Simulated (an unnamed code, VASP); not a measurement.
# Cross-check of PbF4 between VASP and the unnamed code

Aim: how closely do two programs agree when they are given the same cell, functional and k mesh? The cell is taken from a series of runs on this material, whose earlier steps may have relaxed, scaled, displaced or heated it; both programs get it as it stands. Other levels of theory on this material are compared in a session of their own.

Program: the unnamed code. Level of theory: plane waves, with VASP 6.6.1 beside it; LDA. Results are calculated unless marked as measured.

## Step 1: Set-up

The cell holds 5 atoms: 1 Pb and 4 F. Its edges and angles: a = 4.385 Å, b = 6.202 Å, c = 18.960 Å, α = 90.0°, β = 90.0°, γ = 45.0°. Vacuum lies along c.

## Step 2: unnamed code: single point, LDA

The unnamed code runs on its default PAW (the set named soft_2) files.

A single point takes one fixed geometry, so differences don't come from the geometry; what else differs is listed under the comparison.

File input.yaml:

```yaml
crystal:
  lattice:
    - [4.3852995065, 0.0, 0.0]
    - [4.3852995065, 4.3852995065, 0.0]
    - [0.0, 0.0, 18.96]
  atoms:
    - { symbol: Pb, position: [0.0, 0.0, 0.5] }
    - { symbol: F, position: [0.5, 0.5, 0.5] }
    - { symbol: F, position: [0.5, 0.0, 0.5] }
    - { symbol: F, position: [0.0, 0.0, 0.6044207312] }
    - { symbol: F, position: [0.0, 0.0, 0.3955792688] }
kpoints:
  mp_grid: { grid: [9, 9, 1] }
scf:
  occupations: { method: fixed }
hamiltonian:
  xc: lda
  pseudopotentials: { kind: paw }
output:
  optics:
    e_range: [0, 15]
    de: 0.05
    sigma: 0.15
    nscf_kmesh: { grid: [12, 12, 1] }
    bands: { spectra_wanted_up_to: 15 }
```

Command:

```bash
dft run input.yaml --threads 4 --pin off --max-ram 8192MiB --backend cpu --events-out ev --progress --plain --runs-dir out
```

Numbers of over 12 decimals in the logs are rounded to 6 here.

The log of the run:

```text
Engine: dft, x86_64-unknown-linux-gnu
Pseudopotentials: kind: paw
Pseudopotential: Pb, paw, valence charge 14, recommended cutoff 420 eV (normal), Pb.paw
Pseudopotential: F, paw, valence charge 7, recommended cutoff 420 eV (normal), F.paw
Functional definition: SPW92
  exchange = slater_x
  correlation = pw_c
Crystal: 5 atoms, lattice volume = 364.617 Å³
Basis set: ecut = 420 eV, 7215 PW (Γ)
Bands: 26, of which v1, the nominal top of the filled ones, is band 21 counted from 1 (20 counted from 0)
Symmetry: 16 space group operations
Space group: P4/mmm (ITA 123), of the structure as read, at distance tolerance 7.1e-5 Å
k-points: 15 of 81
Non-local potential: Pb, projectors of the file, l = 0: 2, l = 1: 2, l = 2: 2, l = 3: 2
Non-local potential: F, projectors of the file, l = 0: 2, l = 1: 2, l = 2: 1
PAW form: soft (Blöchl's): semilocal exchange-correlation on the pseudo side does not see the compensation charge
PAW frozen core: Pb, regenerated for the run's functional, and the local potential with it (the file was generated under x = pbe(κ = 0.804, μ = 0.219515), c = pbe(β = 0.066725))
PAW frozen core: F, regenerated for the run's functional, and the local potential with it (the file was generated under x = pbe(κ = 0.804, μ = 0.219515), c = pbe(β = 0.066725))
PAW one-centre angular grid: Pb, 590 points (default); XC on 64 Gauss nodes
PAW one-centre angular grid: F, 110 points (default); XC on 64 Gauss nodes
Initial density: superposition of atomic densities (neutral atoms: chi_scale 0, normalization atom), corrected by the library's trained network
Initial wavefunctions: pseudopotential atomic-orbital guess
Functional: x = slater, c = lda
SCF iter   1: F=—  HF=-14774.733766 eV  |F-HF|=—  |Δ(HF+E_count)|=         —  Δρ=8.90e-3  dr2=2.13e-1  ethr=1.77e-3  ⟨swp⟩=5.3  Hψ=1749  notcnv=0  defer=35
preconditioner: auto → Resta (q_TF=auto, 1.903 Å⁻¹)  ε∞=1.6  [insulator: Δε(μ)=2.374 eV  Ē_g=16.615 eV  n_scr=38 (ndim 8)  ℏωp=12.6 eV  f_vac=0.759  ε∞_Penn≈1.6  vacuum switching on, ρ_ref=2.0e-2 e/Å³]
SCF iter   2: F=—  HF=-14774.693142 eV  |F-HF|=—  |Δ(HF+E_count)|=   4.06e-2  Δρ=4.90e-3  dr2=5.90e-2  ethr=5.07e-4  ⟨swp⟩=2.6  Hψ=847  notcnv=0  defer=41
SCF iter   3: F=—  HF=-14774.679469 eV  |F-HF|=—  |Δ(HF+E_count)|=   1.37e-2  Δρ=1.54e-3  dr2=5.65e-3  ethr=1.40e-4  ⟨swp⟩=2.3  Hψ=694  notcnv=0  defer=45
SCF iter   4: F=—  HF=-14774.678792 eV  |F-HF|=—  |Δ(HF+E_count)|=   6.77e-4  Δρ=5.54e-4  dr2=8.50e-4  ethr=1.35e-5  ⟨swp⟩=2.5  Hψ=644  notcnv=0  defer=45
SCF iter   5: F=—  HF=-14774.678881 eV  |F-HF|=—  |Δ(HF+E_count)|=   8.96e-5  Δρ=1.28e-4  dr2=3.83e-5  ethr=2.02e-6  ⟨swp⟩=2.3  Hψ=585  notcnv=0  defer=45
SCF iter   6: F=—  HF=-14774.678970 eV  |F-HF|=—  |Δ(HF+E_count)|=   8.90e-5  Δρ=1.75e-5  dr2=8.59e-7  ethr=9.11e-8  ⟨swp⟩=2.4  Hψ=599  notcnv=0  defer=42
SCF iter   7: F=—  HF=-14774.678995 eV  |F-HF|=—  |Δ(HF+E_count)|=   2.50e-5  Δρ=3.26e-6  dr2=3.07e-8  ethr=2.04e-9  ⟨swp⟩=2.1  Hψ=664  notcnv=0  defer=38
SCF iter   8: F=—  HF=-14774.678995 eV  |F-HF|=—  |Δ(HF+E_count)|=   6.11e-8  Δρ=4.32e-7  dr2=4.93e-10  ethr=7.30e-11  ⟨swp⟩=2.1  Hψ=634  notcnv=0  defer=38
SCF iter   9: F=—  HF=-14774.678995 eV  |F-HF|=—  |Δ(HF+E_count)|=  1.29e-10  Δρ=8.05e-8  dr2=1.17e-11  ethr=1.17e-12  ⟨swp⟩=2.0  Hψ=614  notcnv=0  defer=38
SCF iter  10: F=-14774.678995 eV  HF=-14774.678995 eV  |F-HF|=5.46e-12  |Δ(HF+E_count)|=  1.82e-11  Δρ=1.14e-8  dr2=3.18e-13  ethr=1.00e-12  ⟨swp⟩=11.8  Hψ=1693  notcnv=0
SCF 1 converged in 10 iterations: F = -14774.678995 eV  dr2 = 3.18e-13
  greatest PAW one-centre occupation: 0.988 electrons in one spin orbital (limit 2), on the Pb atom at site 0 (counted from 0), in its partial waves of l = 2
NSCF: frozen V_eff on 28 k-points
NSCF: frozen V_eff on 1 k-points
[...]
output.optics: what the bands over the 59 summed would add to eps1, eps2 and the energy-loss function is held between a lower and an upper bound (10 Lanczos steps). eps1, eps2 and their loss function (loss_summed_bands) are given on every row as the summed bands alone make them. Along an axis, on a row where the two bounds hold the loss function to about 1 % of the greater of itself and 0.5 % of |1/eps|, its cell (loss_completed) is given, with the completed eps1 and eps2 that it is formed of (a cell that is left empty reads nan in the table and null in the record). The two bounds hold it so along every axis on all 301 rows up to 15.000 eV. [rest of the remark cut]
SCF converged after 10 iterations
Free energy (F): -14774.678995 eV
Harris-Foulkes:  -14774.678995 eV  (|F-HF|=5.46e-12)
Internal energy: -14774.678995 eV  (E = F + TS)
E sigma→0 (E₀):  -14774.678995 eV
Fermi energy:    -8.324501 eV
--- Per-component energies (eV) ---
  E_band       = -677.189827
  E_kinetic    = 1104.486320
  E_local      = -20581.566967  (includes V_loc(G=0)·N_el)
  E_nonlocal   = 662.063878
  E_hartree    = 9643.182338
  E_xc         = -521.654800
  E_vxc        = -525.968243  (∫ρ·V_xc dr)
  E_paw        = -10863.702414  (= ΣΔE_a)
  E_vpaw       = -622.577502  (= ΣTr[D̂ρ^β])
  E_aug_tail   = 0.008019  (compensation charges beyond the density's cutoff)
  E_ewald      = 5782.129338
  E_core_change = 0.375293  (= ΣΔE_core)
  E_smearing   = -0.000000  (= −TS)
  E_closure    = 0.000000  (closes the sum)
  Σ components = -14774.678995   (vs F -14774.678995, Δ=0.00e0)
--- Band table (eV; the first three rows and the last of 15) ---
  k-point 0: bands = [... 17 lower, -8.6161, -8.6161, -8.4957, -8.4957, -5.8681, 1.1156, 1.2420, 2.4901, ... 1 higher]
  k-point 1: bands = [... 17 lower, -8.6275, -8.6167, -8.4947, -8.4731, -5.7779, 1.1925, 1.2873, 2.5110, ... 1 higher]
  k-point 2: bands = [... 17 lower, -8.6569, -8.6190, -8.4922, -8.4203, -5.4950, 1.2259, 1.4168, 2.3881, ... 1 higher]
  k-point 14: bands = [... 17 lower, -8.7630, -8.6416, -8.3259, -8.3245, -3.4227, 0.1045, 0.1326, 2.4020, ... 1 higher]
```

It took 18 s on 4 threads of Intel Xeon Platinum 8488C (Sapphire Rapids), shared host; peak memory 1.3 GiB.

## Step 3: VASP: single point, LDA

The same cell, functional (in two slightly different forms) and mesh now go to VASP, with its own data sets.

Lines of VASP's logs that name or quote its potential files are left out.

File INCAR:

```
SYSTEM = PbF4
PREC = Accurate
ENCUT = 520
EDIFF = 1E-06
NELM = 120
ISMEAR = 0
SIGMA = 0.01
LREAL = .FALSE.
ALGO = Normal
GGA = PW92
NBANDS = 27
LORBIT = 11
LWAVE = .FALSE.
LCHARG = .FALSE.
ISIF = 2
LASPH = .TRUE.
GGA_COMPAT = .FALSE.
EFERMI = MIDGAP
KPAR = 2
```

File POSCAR:

```
PbF4
1.0
    4.3852995065      0.0000000000      0.0000000000
    4.3852995065      4.3852995065      0.0000000000
    0.0000000000      0.0000000000     18.9600000000
Pb F
1 4
Direct
    0.0000000000      0.0000000000      0.5000000000
    0.5000000000      0.5000000000      0.5000000000
    0.5000000000      0.0000000000      0.5000000000
    0.0000000000      0.0000000000      0.6044207312
    0.0000000000      0.0000000000      0.3955792688
```

File KPOINTS:

```
Automatic mesh
0
Gamma
9 9 1
0 0 0
```

PAW data sets: Pb_d and F (LDA family, release 64).

Command:

```bash
mpirun -np 2 vasp_std
```

The log of the run:

```text
[banner, memory and clock lines left out]
running    2 mpi-ranks, on    1 nodes
 distrk:  each k-point on    1 cores,    2 groups
 distr:  one band on    1 cores,    1 groups

 POSCAR found type information on POSCAR PbF
 POSCAR found :  2 types and       5 ions
|                                                                             |
|               ----> ADVICE to this user running VASP <----                  |
|                                                                             |
|     You enforced a specific xc type in the INCAR file but a different       |
|     [... a line on the potential file left out ...]
|     I HOPE YOU KNOW WHAT YOU ARE DOING!                                     |
|                                                                             |

 LDA part: xc-table for (Slater(with rela. corr.)+PW92), standard interpolation
 POSCAR, INCAR and KPOINTS ok, starting setup
 FFT: planning ... GRIDC
 FFT: planning ... GRID_SOFT
 FFT: planning ... GRID
 WAVECAR not read
 entering main loop
       N       E                     dE             d eps       ncg     rms          rms(c)
DAV:   1     0.473992855066E+03    0.47399E+03   -0.17562E+04   866   0.122E+03
DAV:   2     0.495907166397E+02   -0.42440E+03   -0.41347E+03  1098   0.335E+02
DAV:   3    -0.227331351291E+02   -0.72324E+02   -0.72038E+02   936   0.164E+02
DAV:   4    -0.252011073483E+02   -0.24680E+01   -0.24620E+01  1069   0.419E+01
DAV:   5    -0.252564899620E+02   -0.55383E-01   -0.55334E-01   980   0.514E+00    0.972E+00
DAV:   6    -0.223830399883E+02    0.28734E+01   -0.10944E+01  1203   0.384E+01    0.414E+00
DAV:   7    -0.222576519958E+02    0.12539E+00   -0.64419E-01   915   0.575E+00    0.236E+00
DAV:   8    -0.221608319920E+02    0.96820E-01   -0.15647E-01  1254   0.406E+00    0.406E-01
DAV:   9    -0.221602121003E+02    0.61989E-03   -0.14418E-02  1135   0.104E+00    0.168E-01
DAV:  10    -0.221615046762E+02   -0.12926E-02   -0.33085E-03  1026   0.414E-01    0.899E-02
DAV:  11    -0.221619527087E+02   -0.44803E-03   -0.55491E-04  1070   0.194E-01    0.247E-02
DAV:  12    -0.221624126970E+02   -0.45999E-03   -0.26107E-04  1048   0.127E-01    0.175E-02
DAV:  13    -0.221627637165E+02   -0.35102E-03   -0.13620E-04  1037   0.672E-02    0.103E-02
DAV:  14    -0.221629294045E+02   -0.16569E-03   -0.50512E-05  1110   0.461E-02    0.826E-03
DAV:  15    -0.221629560778E+02   -0.26673E-04   -0.11801E-05  1047   0.209E-02    0.422E-03
DAV:  16    -0.221629717581E+02   -0.15680E-04   -0.45038E-06   818   0.150E-02    0.127E-03
DAV:  17    -0.221629720861E+02   -0.32799E-06   -0.68771E-07   737   0.566E-03
   1 F= -.22162972E+02 E0= -.22162972E+02  d E =0.000000E+00
```

Hardware: 2 MPI ranks of AMD EPYC 9R14 (Zen 4), shared host.

Parts of OUTCAR (step 3):

```text
ion  position               nearest neighbor table
   1  0.000  0.000  0.500-   4 1.98   5 1.98   3 2.19   2 2.19   2 2.19   3 2.19
   2  0.500  0.500  0.500-   1 2.19   1 2.19
   3  0.500  0.000  0.500-   1 2.19   1 2.19
   4  0.000  0.000  0.604-   1 1.98
   5  0.000  0.000  0.396-   1 1.98

  LATTYP: Found a simple tetragonal cell.
 ALAT       =     4.3852995065
 C/A-ratio  =     4.3235359345

 Subroutine GETGRP returns: Found 16 space group operations
 (whereof 16 operations were pure point group operations)

The static configuration has the point symmetry D_4h.

 Found     15 irreducible k-points:

   k-points           NKPTS =     15   k-points in BZ     NKDIM =     15   number of bands    NBANDS=     27

   dimension x,y,z NGX =    36 NGY =   48 NGZ =  144
   dimension x,y,z NGXF=    72 NGYF=   96 NGZF=  288

   ENCUT  =  520.0 eV  38.22 Ry    6.18 a.u.   8.15 11.53 35.25*2*pi/ulx,y,z

   NELECT =      42.0000    total number of electrons

 k-points in reciprocal lattice and weights: Automatic mesh
   0.00000000  0.00000000  0.00000000       0.012
   0.11111111  0.00000000  0.00000000       0.049
   0.22222222  0.00000000  0.00000000       0.049
   0.33333333  0.00000000  0.00000000       0.049
   0.44444444  0.00000000  0.00000000       0.049
   0.00000000  0.11111111  0.00000000       0.049
   0.22222222  0.11111111  0.00000000       0.099
   0.33333333  0.11111111  0.00000000       0.099
   0.44444444  0.11111111  0.00000000       0.099
[...]
0.44444444  0.33333333  0.00000000       0.099
   0.00000000  0.44444444  0.00000000       0.049

 average (electrostatic) potential at core
       1-103.2104       2 -84.9483       3 -84.9483       4 -84.5622       5 -84.5622

 E-fermi :  -7.6646

 k-point     1 :       0.0000    0.0000    0.0000
  band No.  band energies     occupation
    ...
     17      -9.7337      2.00000
     18      -9.1848      2.00000
     19      -9.1848      2.00000
     20      -9.0622      2.00000
     21      -9.0622      2.00000
     22      -6.4363      0.00000
     23       0.5278      0.00000
     24       0.6603      0.00000
     25       1.9645      0.00000
     26       2.4378      0.00000
    ...

 k-point     2 :       0.1111    0.0000    0.0000
  band No.  band energies     occupation
    ...
     17      -9.7648      2.00000
     18      -9.1974      2.00000
     19      -9.1967      2.00000
     20      -9.0425      2.00000
     21      -9.0363      2.00000
     22      -6.2564      0.00000
     23       0.6788      0.00000
     24       0.7494      0.00000
     25       1.9961      0.00000
     26       2.3885      0.00000
    ...

 k-point     3 :       0.2222    0.0000    0.0000
  band No.  band energies     occupation
    ...
     17      -9.6603      2.00000
     18      -9.2312      2.00000
     19      -9.2256      2.00000
     20      -8.9922      2.00000
     21      -8.9793      2.00000
     22      -5.7034      0.00000
     23       0.7141      0.00000
     24       1.0896      0.00000
     25       1.2715      0.00000
     26       2.1570      0.00000
    ...

  Total       -2.6132644     -2.6132644     -2.8135928      0.0000000      0.0000000      0.0000000
  in kB      -11.4830455    -11.4830455    -12.3633159      0.0000000      0.0000000      0.0000000
  external PRESSURE =     -11.7764690 kB  Pullay stress =       0.0000000 kB

  energy-cutoff  :      520.00
  volume of cell :      364.62
      direct lattice vectors                 reciprocal lattice vectors
     4.385299506  0.000000000  0.000000000     0.228034596 -0.228034596  0.000000000
     4.385299506  4.385299506  0.000000000     0.000000000  0.228034596  0.000000000
     0.000000000  0.000000000 18.960000000     0.000000000  0.000000000  0.052742616

 POSITION                                       TOTAL-FORCE (eV/Angst)
 -----------------------------------------------------------------------------------
      0.00000      0.00000      9.48000         0.000000      0.000000     -0.000000
      4.38530      2.19265      9.48000         0.000000      0.000000     -0.000000
      2.19265      0.00000      9.48000         0.000000      0.000000     -0.000000
      0.00000      0.00000     11.45982        -0.000000     -0.000000     -0.665290
      0.00000      0.00000      7.50018         0.000000      0.000000      0.665290
 -----------------------------------------------------------------------------------
    total drift:                                0.000000     -0.000000      0.000000

  FREE ENERGIE OF THE ION-ELECTRON SYSTEM (eV)
  ---------------------------------------------------
  free  energy   TOTEN  =       -22.1629720861 eV

  energy  without entropy=      -22.1629720861  energy(sigma->0) =      -22.16297209

 total charge
# of ion       s       p       d       tot
------------------------------------------
    1        1.007   0.702  10.031  11.741
    2        1.732   4.308   0.000   6.039
    3        1.732   4.308   0.000   6.039
    4        1.745   4.239   0.000   5.984
    5        1.745   4.239   0.000   5.984
--------------------------------------------------
tot          7.960  17.797  10.031  35.788

[... 3 further parts left out ...]
```

## Step 4: Side by side

Known differences besides the potentials themselves: fixed occupations in the unnamed code, narrow Gaussian smearing in VASP; the cutoff is 420 eV in the unnamed code and 520 eV in VASP; VASP's log shows a relativistic correction to its local exchange, the unnamed code's none. Total energies have different zeros and are not compared.

Compared:

```
              quantity  unnamed  VASP  difference
gap on the k mesh (eV)   2.456  2.457       0.000
```

A gap on the mesh is an upper bound, since the band edges may lie between its points; neither run holds spin-orbit coupling, which can move the band edges of a compound of Pb. Where the cell holds vacuum, a pressure given here is an average over it and none of the material.

## Step 5: Results

* difference in gap on the k mesh (single point, LDA): -7.0e-5 eV

What this shows: The difference in gap on the k mesh is -7.0e-5 eV (single point, LDA), within the 0.08 eV picked in this series as the mark of a large difference. 4 further pairs of this series are not shown here. How closely two codes agree says nothing of how well the functional describes the real material.

[Lines on the potential files, build, host, timing and source positions are cut from VASP's logs without a mark.]

[Logs are printed without paths, hosts, clocks, repeated set-up lines and the standing remarks that a program may print on its own settings, such as how far it seeks lower states.]

[Hosts, paths, dates, database ids (printed as entryN), source tags and the programs' standing remarks are cut or masked in the printed files.]

[VASP runs that did not converge can be left out without a line of their own.]
